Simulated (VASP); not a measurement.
# YAlNi: structure and properties in VASP, part 4 of 7

Aim: relax YAlNi with SCAN, compute its properties on that cell and hold them against experiment. The start is a computed cell from the Materials Project.

VASP 6.6.1; SCAN, spin-polarised from a ferromagnetic start; plane waves and PAW (Y_sv, Al, Ni).

Still holding for the runs below: The k-mesh is coarse for a metal.

So far. Step 2 (Full relaxation (SCAN)): It ends with a largest force of 0.009 eV/Å and a pressure of -0.01 GPa. Step 3 (Density, ELF and potential (SCAN)): In this run the pressure is -0.02 GPa, small enough to go on.

### 4. Band structure (SCAN)

Levels along the symmetry lines show where the bands peak and cross; KPOINTS_OPT computes them in the converged potential.

Contents of INCAR:

```
SYSTEM = YAlNi
PREC = Accurate
ENCUT = 400
EDIFF = 1E-06
NELM = 100
ISMEAR = 1
SIGMA = 0.2
LREAL = .FALSE.
ALGO = Normal
METAGGA = SCAN
LASPH = .TRUE.
NBANDS = 64
ISPIN = 2
MAGMOM = 0 0 0 0 0 0 1 1 1
LMAXMIX = 4
LORBIT = 11
LWAVE = .FALSE.
LCHARG = .FALSE.
KPAR = 8
```

Contents of POSCAR:

```
YAlNi
1.0
    6.9514877421      0.0000000000      0.0000000000
   -3.4757438711      6.0201649788      0.0000000000
    0.0000000000      0.0000000000      3.8350348198
Y Al Ni
3 3 3
Direct
    0.0000000000      0.5827912795      0.0000000000
    0.5827912795      0.0000000000      0.0000000000
    0.4172087205      0.4172087205      0.0000000000
    0.2339160133      0.0000000000      0.5000000000
    0.7660839867      0.7660839867      0.5000000000
    0.0000000000      0.2339160133      0.5000000000
    0.6666666700      0.3333333300      0.5000000000
    0.0000000000      0.0000000000      0.0000000000
    0.3333333300      0.6666666700      0.5000000000
```

Contents of KPOINTS:

```
Automatic mesh
0
Gamma
4 4 6
0 0 0
```

Contents of KPOINTS_OPT:

```
Line mode
12
Line-mode
Reciprocal
  0.00000000   0.00000000   0.00000000 GAMMA
  0.50000000   0.00000000   0.00000000 M

  0.50000000   0.00000000   0.00000000 M
  0.33333333   0.33333333   0.00000000 K

  0.33333333   0.33333333   0.00000000 K
  0.00000000   0.00000000   0.00000000 GAMMA

  0.00000000   0.00000000   0.00000000 GAMMA
  0.00000000   0.00000000   0.50000000 A

  0.00000000   0.00000000   0.50000000 A
  0.50000000   0.00000000   0.50000000 L

  0.50000000   0.00000000   0.50000000 L
  0.33333333   0.33333333   0.50000000 H

  0.33333333   0.33333333   0.50000000 H
  0.00000000   0.00000000   0.50000000 A

  0.50000000   0.00000000   0.50000000 L
  0.50000000   0.00000000   0.00000000 M

  0.33333333   0.33333333   0.00000000 K
  0.33333333   0.33333333   0.50000000 H
```

PAW data sets: Y_sv, Al and Ni (PBE family, release 64).

Command:

```
mpirun -np 8 vasp_std
```

The program printed:

```text
[banner, memory and clock lines left out]
running    8 mpi-ranks, on    1 nodes
 distrk:  each k-point on    1 cores,    8 groups
 distr:  one band on    1 cores,    1 groups

 POSCAR found type information on POSCAR Y AlNi
 POSCAR found :  3 types and       9 ions
 [... a notice as in an earlier step ...]

 [... a notice as in an earlier step ...]

 LDA part: xc-table for (None), standard interpolation
 POSCAR, INCAR and KPOINTS ok, starting setup
 FFT: planning ... GRIDC
 FFT: planning ... GRID_SOFT
 FFT: planning ... GRID
 WAVECAR not read
 entering main loop
       N       E                     dE             d eps       ncg     rms          rms(c)
DAV:   1     0.355131062182E+03    0.35513E+03   -0.24931E+04  4096   0.983E+02
DAV:   2    -0.125756456167E+03   -0.48089E+03   -0.44766E+03  4176   0.287E+02
DAV:   3    -0.173994690529E+03   -0.48238E+02   -0.45223E+02  5504   0.861E+01
DAV:   4    -0.180070262143E+03   -0.60756E+01   -0.57861E+01  7096   0.215E+01
DAV:   5    -0.180223362746E+03   -0.15310E+00   -0.15296E+00  5288   0.362E+00    0.722E+01
DAV:   6    -0.184940372655E+03   -0.47170E+01   -0.11771E+02  5616   0.108E+02    0.498E+01
DAV:   7    -0.161174386575E+03    0.23766E+02   -0.68582E+01  5456   0.702E+01    0.328E+01
DAV:   8    -0.163771018622E+03   -0.25966E+01   -0.92774E+00  6088   0.317E+01    0.291E+01
DAV:   9    -0.161680050220E+03    0.20910E+01   -0.92533E+00  5440   0.339E+01    0.171E+01
DAV:  10    -0.161289659611E+03    0.39039E+00   -0.79961E+00  5272   0.194E+01    0.946E+00
DAV:  11    -0.161086656939E+03    0.20300E+00   -0.58937E-01  5024   0.539E+00    0.733E+00
DAV:  12    -0.160955329601E+03    0.13133E+00   -0.11180E-01  5696   0.266E+00    0.428E+00
DAV:  13    -0.160880271837E+03    0.75058E-01   -0.68634E-02  5800   0.229E+00    0.194E+00
DAV:  14    -0.160866627194E+03    0.13645E-01   -0.43897E-02  6032   0.160E+00    0.448E-01
DAV:  15    -0.160869467203E+03   -0.28400E-02   -0.12676E-02  4536   0.549E-01    0.557E-01
DAV:  16    -0.160869487987E+03   -0.20784E-04   -0.37182E-03  5416   0.436E-01    0.276E-01
DAV:  17    -0.160869557681E+03   -0.69694E-04   -0.13243E-03  5104   0.243E-01    0.741E-02
DAV:  18    -0.160869647881E+03   -0.90200E-04   -0.34294E-04  4768   0.985E-02    0.894E-02
DAV:  19    -0.160869716429E+03   -0.68547E-04   -0.13760E-04  4952   0.695E-02    0.366E-02
DAV:  20    -0.160869720249E+03   -0.38206E-05   -0.27469E-05  4800   0.260E-02    0.286E-02
DAV:  21    -0.160869701952E+03    0.18297E-04   -0.13053E-05  5368   0.251E-02    0.137E-02
DAV:  22    -0.160869702927E+03   -0.97482E-06   -0.45143E-06  4264   0.127E-02
   1 F= -.16086970E+03 E0= -.16086398E+03  d E =-.171635E-01  mag=     0.0048
 Start KPOINTS_OPT (optional k-point list driver)
k-point batch [1-16\108]
       N       E                     dE             ncg
DAV:   1     0.290696437687E+04   -0.55327E+04     4096
DAV:   2    -0.485069017080E+04   -0.77577E+04     4168
DAV:   3    -0.563963622522E+04   -0.78895E+03     5416
DAV:   4    -0.571241687608E+04   -0.72781E+02     6480
DAV:   5    -0.571475081635E+04   -0.23339E+01     5496
DAV:   6    -0.571479051119E+04   -0.39695E-01     5824
DAV:   7    -0.571479136935E+04   -0.85816E-03     5616
DAV:   8    -0.571479138922E+04   -0.19867E-04     5608
DAV:   9    -0.571479138966E+04   -0.44571E-06     3480
[...]
k-point batch [97-108\108]
       N       E                     dE             ncg
DAV:   1     0.565205305035E+04   -0.15179E+05     3072
DAV:   2    -0.130130488804E+03   -0.57822E+04     3096
DAV:   3    -0.710403768228E+03   -0.58027E+03     3944
DAV:   4    -0.768980410197E+03   -0.58577E+02     4984
DAV:   5    -0.770502773374E+03   -0.15224E+01     3960
DAV:   6    -0.770530410153E+03   -0.27637E-01     4512
DAV:   7    -0.770530887979E+03   -0.47783E-03     3976
DAV:   8    -0.770530902028E+03   -0.14049E-04     4320
DAV:   9    -0.770530902257E+03   -0.22895E-06     2632
```

It took 6.1 min on 8 MPI ranks of AMD EPYC 9R45, shared host; peak memory 4.3 GiB; 49 min of CPU time.

OUTCAR, selected parts (step 4):

```text
The static configuration has the point symmetry D_3h.

 Found     16 irreducible k-points:

   k-points           NKPTS =     16   k-points in BZ     NKDIM =     16   number of bands    NBANDS=     64

   NELECT =      72.0000    total number of electrons

 E-fermi :   6.1104

 spin component 1
 k-point     1 :       0.0000    0.0000    0.0000
  band No.  band energies     occupation
    ...
     30       4.3192      1.00000
     31       4.6472      1.00000
     32       4.6473      1.00000
     33       4.7070      1.00000
     34       4.7071      1.00000
     35       7.0194     -0.00000
     36       7.0207     -0.00000
     37       7.2805     -0.00000
     38       7.2805     -0.00000
     39       7.3137     -0.00000
    ...

 k-point     2 :       0.2500    0.0000    0.0000
  band No.  band energies     occupation
    ...
     30       4.3681      1.00000
     31       4.4268      1.00000
     32       4.5077      1.00000
     33       5.1731      1.00000
     34       5.3758      1.00000
     35       6.4088     -0.02801
     36       6.6783     -0.00022
     37       7.0052     -0.00000
     38       7.1099     -0.00000
     39       7.3814     -0.00000
    ...

 k-point     3 :       0.5000    0.0000    0.0000
  band No.  band energies     occupation
    ...
     30       4.2868      1.00000
     31       4.3698      1.00000
     32       4.7097      1.00000
     33       5.3829      1.00000
     34       6.0642      0.68977
     35       6.2144      0.11914
     36       6.4555     -0.01743
     37       6.4598     -0.01655
     38       7.1595     -0.00000
     39       7.3089     -0.00000
    ...

 k-point     4 :       0.2500    0.2500    0.0000
  band No.  band energies     occupation
    ...
     30       4.2610      1.00000
     31       4.2927      1.00000
     32       4.6843      1.00000
     33       5.1227      1.00000
     34       6.0667      0.68008
     35       6.2218      0.10028
     36       6.4689     -0.01473
     37       6.7561     -0.00002
     38       7.3119     -0.00000
     39       7.3484     -0.00000
    ...

  Total        0.1244675      0.1244675      0.0733576     -0.0000000     -0.0000000     -0.0000000
  in kB        1.2425425      1.2425425      0.7323185     -0.0000000     -0.0000000     -0.0000000
  external PRESSURE =       1.0724678 kB  Pullay stress =       0.0000000 kB

 POSITION                                       TOTAL-FORCE (eV/Angst)
 -----------------------------------------------------------------------------------
     -2.02563      3.50850      0.00000        -0.004857      0.008413      0.000000
      4.05127      0.00000      0.00000         0.009715     -0.000000      0.000000
      1.45011      2.51167      0.00000        -0.004857     -0.008413      0.000000
      1.62606      0.00000      1.91752        -0.007629     -0.000000      0.000000
      2.66271      4.61195      1.91752         0.003814      0.006606      0.000000
     -0.81303      1.40821      1.91752         0.003814     -0.006606     -0.000000
      3.47574      2.00672      1.91752         0.000000     -0.000000      0.000000
      0.00000      0.00000      0.00000         0.000000     -0.000000      0.000000
     -0.00000      4.01344      1.91752         0.000000     -0.000000      0.000000
 -----------------------------------------------------------------------------------
    total drift:                               -0.000103     -0.000178      0.000006

  FREE ENERGIE OF THE ION-ELECTRON SYSTEM (eV)
  ---------------------------------------------------
  free  energy   TOTEN  =      -160.8697029273 eV

  energy  without entropy=     -160.8525394603  energy(sigma->0) =     -160.86398177

 total charge
# of ion       s       p       d       f       tot
--------------------------------------------------
    1        2.228   6.410   1.007   0.041   9.686
    2        2.228   6.410   1.007   0.041   9.686
    3        2.228   6.410   1.007   0.041   9.686
    4        0.432   0.399   0.000   0.000   0.831
    5        0.432   0.399   0.000   0.000   0.831
    6        0.432   0.399   0.000   0.000   0.831
    7        0.595   0.377   8.388   0.000   9.360
    8        0.567   0.517   8.402   0.000   9.486
    9        0.595   0.377   8.388   0.000   9.360
--------------------------------------------------
tot          9.736  21.698  28.200   0.124  59.758

 magnetization (x)
# of ion       s       p       d       f       tot
--------------------------------------------------
    1        0.000   0.000   0.000   0.000   0.000
    2        0.000   0.000   0.000   0.000   0.000
    3        0.000   0.000   0.000   0.000   0.000
    4        0.000   0.000   0.000   0.000   0.000
    5        0.000   0.000   0.000   0.000   0.000
    6        0.000   0.000   0.000   0.000   0.000
    7       -0.000   0.000  -0.000   0.000   0.000
    8        0.000  -0.000   0.001   0.000   0.001
    9       -0.000   0.000  -0.000   0.000   0.000
--------------------------------------------------
tot          0.000   0.001   0.002   0.000   0.003

[... 7 parts as in an earlier step ...]

[... 9 further parts left out ...]
```

This step gave:

- electronic steps: 22
- bands: 64
- Fermi energy: 6.110 eV
- pressure: 0.1072 GPa

Both spin channels agree. Electronic bands along the path, in eV, zero at the Fermi level; # counts the bands kept:

| point | #21 | #22 | #23 | #24 | #25 | #26 | #27 | #28 |
| --- | --- | --- | --- | --- | --- | --- | --- | --- |
| Γ | -1.40 | -1.40 | 0.91 | 0.91 | 1.17 | 1.17 | 1.20 | 2.15 |
| 0.55 of the way | -0.88 | -0.63 | 0.20 | 0.53 | 0.84 | 1.02 | 1.28 | 1.64 |
| M | -0.73 | -0.05 | 0.10 | 0.35 | 0.35 | 1.05 | 1.20 | 1.44 |
| 0.55 of the way | -1.09 | 0.07 | 0.33 | 0.36 | 0.37 | 1.10 | 1.26 | 1.40 |
| K | -1.36 | 0.32 | 0.32 | 0.32 | 0.38 | 1.26 | 1.26 | 1.32 |
| 0.55 of the way | -0.95 | -0.65 | 0.22 | 0.55 | 0.93 | 1.01 | 1.25 | 1.68 |
| Γ | -1.40 | -1.40 | 0.91 | 0.91 | 1.17 | 1.17 | 1.20 | 2.15 |
| 0.55 of the way | -1.36 | -1.18 | -1.18 | 0.31 | 0.31 | 0.31 | 0.96 | 2.09 |
| A | -1.44 | -1.44 | -0.51 | -0.51 | -0.29 | -0.29 | 0.77 | 1.85 |
| 0.45 of the way | -1.27 | -1.23 | -0.74 | -0.67 | -0.42 | -0.16 | 0.33 | 2.05 |
| L | -1.16 | -0.97 | -0.75 | -0.73 | -0.52 | -0.36 | 0.04 | 1.72 |
| 0.45 of the way | -1.15 | -1.10 | -0.80 | -0.75 | -0.49 | -0.31 | 0.19 | 1.63 |
| H | -1.48 | -0.92 | -0.92 | -0.80 | -0.38 | -0.38 | 0.42 | 1.57 |
| 0.45 of the way | -1.15 | -1.15 | -0.93 | -0.68 | -0.51 | -0.01 | 0.11 | 1.94 |
| A | -1.44 | -1.44 | -0.51 | -0.51 | -0.29 | -0.29 | 0.77 | 1.85 |
| jump to L | -1.16 | -0.97 | -0.75 | -0.73 | -0.52 | -0.36 | 0.04 | 1.72 |
| 0.55 of the way | -1.26 | -0.66 | -0.42 | -0.03 | 0.21 | 0.49 | 0.78 | 1.05 |
| M | -0.73 | -0.05 | 0.10 | 0.35 | 0.35 | 1.05 | 1.20 | 1.44 |
| jump to K | -1.36 | 0.32 | 0.32 | 0.32 | 0.38 | 1.26 | 1.26 | 1.32 |
| 0.45 of the way | -1.51 | -0.70 | -0.24 | -0.24 | 0.33 | 0.52 | 0.52 | 1.75 |
| H | -1.48 | -0.92 | -0.92 | -0.80 | -0.38 | -0.38 | 0.42 | 1.57 |

Of the projections kept (Y, Al, Ni), the largest for each band there; the rest of the weight can lie on other orbitals:

| point | #21 | #22 | #23 | #24 | #25 | #26 | #27 | #28 |
| --- | --- | --- | --- | --- | --- | --- | --- | --- |
| Γ | Ni 0.92 | Ni 0.92 | Y 0.77 | Ni 0.37 | Y 0.67 | Y 0.67 | Y 0.52 | Y 0.68 |
| M | Ni 0.65 | Ni 0.51 | Ni 0.55 | Ni 0.47 | Y 0.40 | Ni 0.50 | Y 0.68 | Y 0.61 |
| K | Ni 0.89 | Y 0.44 | Y 0.44 | Y 0.39 | Y 0.54 | Y 0.52 | Y 0.52 | Y 0.55 |
| Γ | Ni 0.92 | Ni 0.92 | Y 0.77 | Ni 0.37 | Y 0.67 | Y 0.67 | Y 0.52 | Y 0.68 |
| A | Ni 0.78 | Ni 0.78 | Ni 0.57 | Ni 0.57 | Ni 0.61 | Ni 0.61 | Y 0.76 | Y 0.64 |
| L | Ni 0.82 | Ni 0.66 | Ni 0.47 | Ni 0.66 | Y 0.61 | Y 0.65 | Ni 0.55 | Y 0.50 |

There is no gap at this level.

Of the bands kept, 6 cross the Fermi level on this path.

(Part 4 of 7 ends here.)

[Lines on the potential files, build, host, timing and source positions are cut from VASP's logs without a mark.]

[Logs are printed without paths, hosts, clocks, repeated set-up lines and the standing remarks that a program may print on its own settings, such as how far it seeks lower states.]

[Hosts, paths, dates, database ids (printed as entryN), source tags and the programs' standing remarks are cut or masked in the printed files.]

[A measured line is paired with the nearest computed mode of its activity, which favours agreement.]

[In band tables of VASP the shares of atoms and orbitals are scaled to a sum of 1 inside the atoms' spheres.]
